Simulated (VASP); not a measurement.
# SnS2: input slips in a band-gap run and what they do, part 2 of 2

Some runs for the gap of SnS2 get a fault in the input on purpose. Which of them show, and how? The starting structure is a cell with measured lattice constants from the literature and the atomic positions of a computed structure of the Materials Project. The atoms were first relaxed with LDA in that cell, in a run that isn't shown, and the relaxed structure is the one below.

VASP 6.6.1.

Results so far: reference 1.274 eV; a k mesh far too coarse and no band path 1.538 eV.

## Step 5: Bands with a wide metal-type smearing (continued)

Level of this step: LDA; plane waves and PAW (Sn_d, S) (VASP).

Parts of OUTCAR (step 5):

```text
  Total       -0.6607496     -0.6607496     -0.5866260     -0.0000000      0.0000000      0.0000000
  in kB      -15.6067654    -15.6067654    -13.8559823     -0.0000000      0.0000000      0.0000000
  external PRESSURE =     -15.0231710 kB  Pullay stress =       0.0000000 kB

 POSITION                                       TOTAL-FORCE (eV/Angst)
 -----------------------------------------------------------------------------------
      0.00000      0.00000      0.00000        -0.000000      0.000000      0.000000
      1.82280      1.05239      4.42955         0.000000     -0.000000     -0.000361
     -0.00000      2.10479      1.46385         0.000000      0.000000      0.000361
 -----------------------------------------------------------------------------------
    total drift:                                0.000000      0.000000     -0.000000

  FREE ENERGIE OF THE ION-ELECTRON SYSTEM (eV)
  ---------------------------------------------------
  free  energy   TOTEN  =       -14.9621544798 eV

  energy  without entropy=      -15.1866226964  energy(sigma->0) =      -15.03697722

[... 2 parts as in an earlier step ...]

[... 1 further part left out ...]
[key lines of the parts left out:]
E-fermi :   4.9927
```

With a wide metal-type smearing the gap is 1.272 eV, -0.002 eV from the reference.

## Step 6: Bands with a cutoff far too low

A slip made on purpose: a cutoff far too low. Against step 2 the input has ENCUT = 120 (also changed: NELM).

Contents of INCAR:

```
SYSTEM = SnS2
PREC = Accurate
ENCUT = 120
EDIFF = 1E-06
NELM = 60
ISMEAR = 0
SIGMA = 0.03
LREAL = .FALSE.
ALGO = Normal
GGA = CA
NBANDS = 26
LORBIT = 11
LWAVE = .FALSE.
LCHARG = .FALSE.
KPAR = 4
LASPH = .TRUE.
```

Contents of POSCAR:

```
SnS2
1.0
    3.6455999082      0.0000000000      0.0000000000
   -1.8227999541      3.1571821325      0.0000000000
    0.0000000000      0.0000000000      5.8934000000
Sn S
1 2
Direct
    0.0000000000      0.0000000000      0.0000000000
    0.6666666667      0.3333333333      0.7516123210
    0.3333333333      0.6666666667      0.2483876790
```

Contents of KPOINTS:

```
Automatic mesh
0
Gamma
8 8 4
0 0 0
```

Contents of KPOINTS_OPT:

```
Line mode
10
Line-mode
Reciprocal
  0.00000000   0.00000000   0.00000000 GAMMA
  0.50000000   0.00000000   0.00000000 M

  0.50000000   0.00000000   0.00000000 M
  0.33333333   0.33333333   0.00000000 K

  0.33333333   0.33333333   0.00000000 K
  0.00000000   0.00000000   0.00000000 GAMMA

  0.00000000   0.00000000   0.00000000 GAMMA
  0.00000000   0.00000000   0.50000000 A

  0.00000000   0.00000000   0.50000000 A
  0.50000000   0.00000000   0.50000000 L

  0.50000000   0.00000000   0.50000000 L
  0.33333333   0.33333333   0.50000000 H

  0.33333333   0.33333333   0.50000000 H
  0.00000000   0.00000000   0.50000000 A

  0.50000000   0.00000000   0.50000000 L
  0.50000000   0.00000000   0.00000000 M

  0.33333333   0.33333333   0.00000000 K
  0.33333333   0.33333333   0.50000000 H
```

The projector-augmented-wave data sets are Sn_d and S (LDA family, release 64).

On the command line:

```sh
$ mpirun -np 4 vasp_std
```

The program printed:

```text
[... set-up lines as in an earlier step ...]
 entering main loop
       N       E                     dE             d eps       ncg     rms          rms(c)
DAV:   1     0.784337311860E+02    0.78434E+02   -0.60749E+03  2150   0.300E+02
DAV:   2     0.861928690063E+01   -0.69814E+02   -0.68116E+02  2268   0.118E+02
DAV:   3     0.707592624165E+01   -0.15434E+01   -0.15387E+01  2122   0.172E+01
DAV:   4     0.707162648660E+01   -0.42998E-02   -0.42993E-02  2226   0.987E-01
[...]
DAV:  11     0.120528653113E+02    0.32759E-05   -0.78644E-05  2100   0.436E-02    0.369E-02
DAV:  12     0.120528693988E+02    0.40875E-05   -0.86457E-06  2012   0.146E-02    0.142E-02
DAV:  13     0.120528692144E+02   -0.18448E-06   -0.19869E-06  1902   0.494E-03
   1 F= 0.12052869E+02 E0= 0.12052869E+02  d E =-.210371E-31
 Start KPOINTS_OPT (optional k-point list driver)
k-point batch [1-35\90]
       N       E                     dE             ncg
DAV:   1    -0.400262896153E+04   -0.13160E+05     2264
DAV:   2    -0.648018392451E+04   -0.24776E+04     2212
DAV:   3    -0.654100680517E+04   -0.60823E+02     2166
DAV:   4    -0.654120679064E+04   -0.19999E+00     2224
DAV:   5    -0.654120760859E+04   -0.81795E-03     2086
DAV:   6    -0.654120761359E+04   -0.50012E-05     2196
DAV:   7    -0.654120761365E+04   -0.57690E-07     1610
[...]
k-point batch [71-90\90]
       N       E                     dE             ncg
DAV:   1     0.286803082471E+04   -0.11432E+05     1272
DAV:   2     0.142568814290E+04   -0.14423E+04     1288
DAV:   3     0.139126829803E+04   -0.34420E+02     1230
DAV:   4     0.139115340413E+04   -0.11489E+00     1248
DAV:   5     0.139115293995E+04   -0.46418E-03     1224
DAV:   6     0.139115293734E+04   -0.26086E-05     1242
DAV:   7     0.139115293730E+04   -0.44999E-07      934
```

It took 10 s on 4 MPI ranks of AMD EPYC 7R43, shared host; peak memory 0.35 GiB; 37 s of CPU time.

From OUTCAR (step 6):

```text
  Total     -187.0751880   -187.0751880   -186.6080249      0.0000000     -0.0000000     -0.0000000
  in kB    -4418.6765588  -4418.6765587  -4407.6422644      0.0000000     -0.0000000     -0.0000000
  external PRESSURE =   -4414.9984606 kB  Pullay stress =       0.0000000 kB

 POSITION                                       TOTAL-FORCE (eV/Angst)
 -----------------------------------------------------------------------------------
      0.00000      0.00000      0.00000         0.000000      0.000000      0.000000
      1.82280      1.05239      4.42955         0.000000      0.000000     -0.321672
     -0.00000      2.10479      1.46385        -0.000000     -0.000000      0.321672
 -----------------------------------------------------------------------------------
    total drift:                                0.000000     -0.000000      0.000000

  FREE ENERGIE OF THE ION-ELECTRON SYSTEM (eV)
  ---------------------------------------------------
  free  energy   TOTEN  =        12.0528692144 eV

  energy  without entropy=       12.0528692144  energy(sigma->0) =       12.05286921

[... 1 part as in an earlier step ...]

[... 2 further parts left out ...]
[key lines of the parts left out:]
E-fermi :   5.1196
```

With a cutoff far too low the gap is 0.604 eV, -0.670 eV from the reference.

## Step 7: The runs compared

```csv
run,ended,gap (eV),change (eV),core minutes
reference,converged,1.274,-,3.8
a k mesh far too coarse and no band path,converged,1.538,0.264,0.4
too few electronic steps,not converged,-,-,1.8
a wide metal-type smearing,converged,1.272,-0.002,3.13
a cutoff far too low,converged,0.604,-0.67,0.68
```

Core minutes are wall time times ranks of the run shown, on a shared host.

## Step 8: Outcome

```
reference gap                                     : 1.274 eV
gap with a k mesh far too coarse and no band path : 1.538 eV
gap with a wide metal-type smearing               : 1.272 eV
gap with a cutoff far too low                     : 0.604 eV
run with too few electronic steps                 : not converged
```

What this shows: The run with too few electronic steps didn't converge. Finished, but with signs in the output that stand out against the reference: a k mesh far too coarse and no band path, with the gap changed by +0.26 eV (signs: a stress of up to 2.2 GPa and forces of up to 0.12 eV/Å); a wide metal-type smearing, with the gap changed by less than 0.01 eV (signs: a large entropy term in the energy); a cutoff far too low, with the gap changed by -0.67 eV (signs: a stress of up to 441.9 GPa and forces of up to 0.32 eV/Å). Further runs on this material are not shown.

[Lines on the potential files, build, host, timing and source positions are cut from VASP's logs without a mark.]

[Logs are printed without paths, hosts, clocks, repeated set-up lines and the standing remarks that a program may print on its own settings, such as how far it seeks lower states.]

[Hosts, paths, dates, database ids (printed as entryN), source tags and the programs' standing remarks are cut or masked in the printed files.]
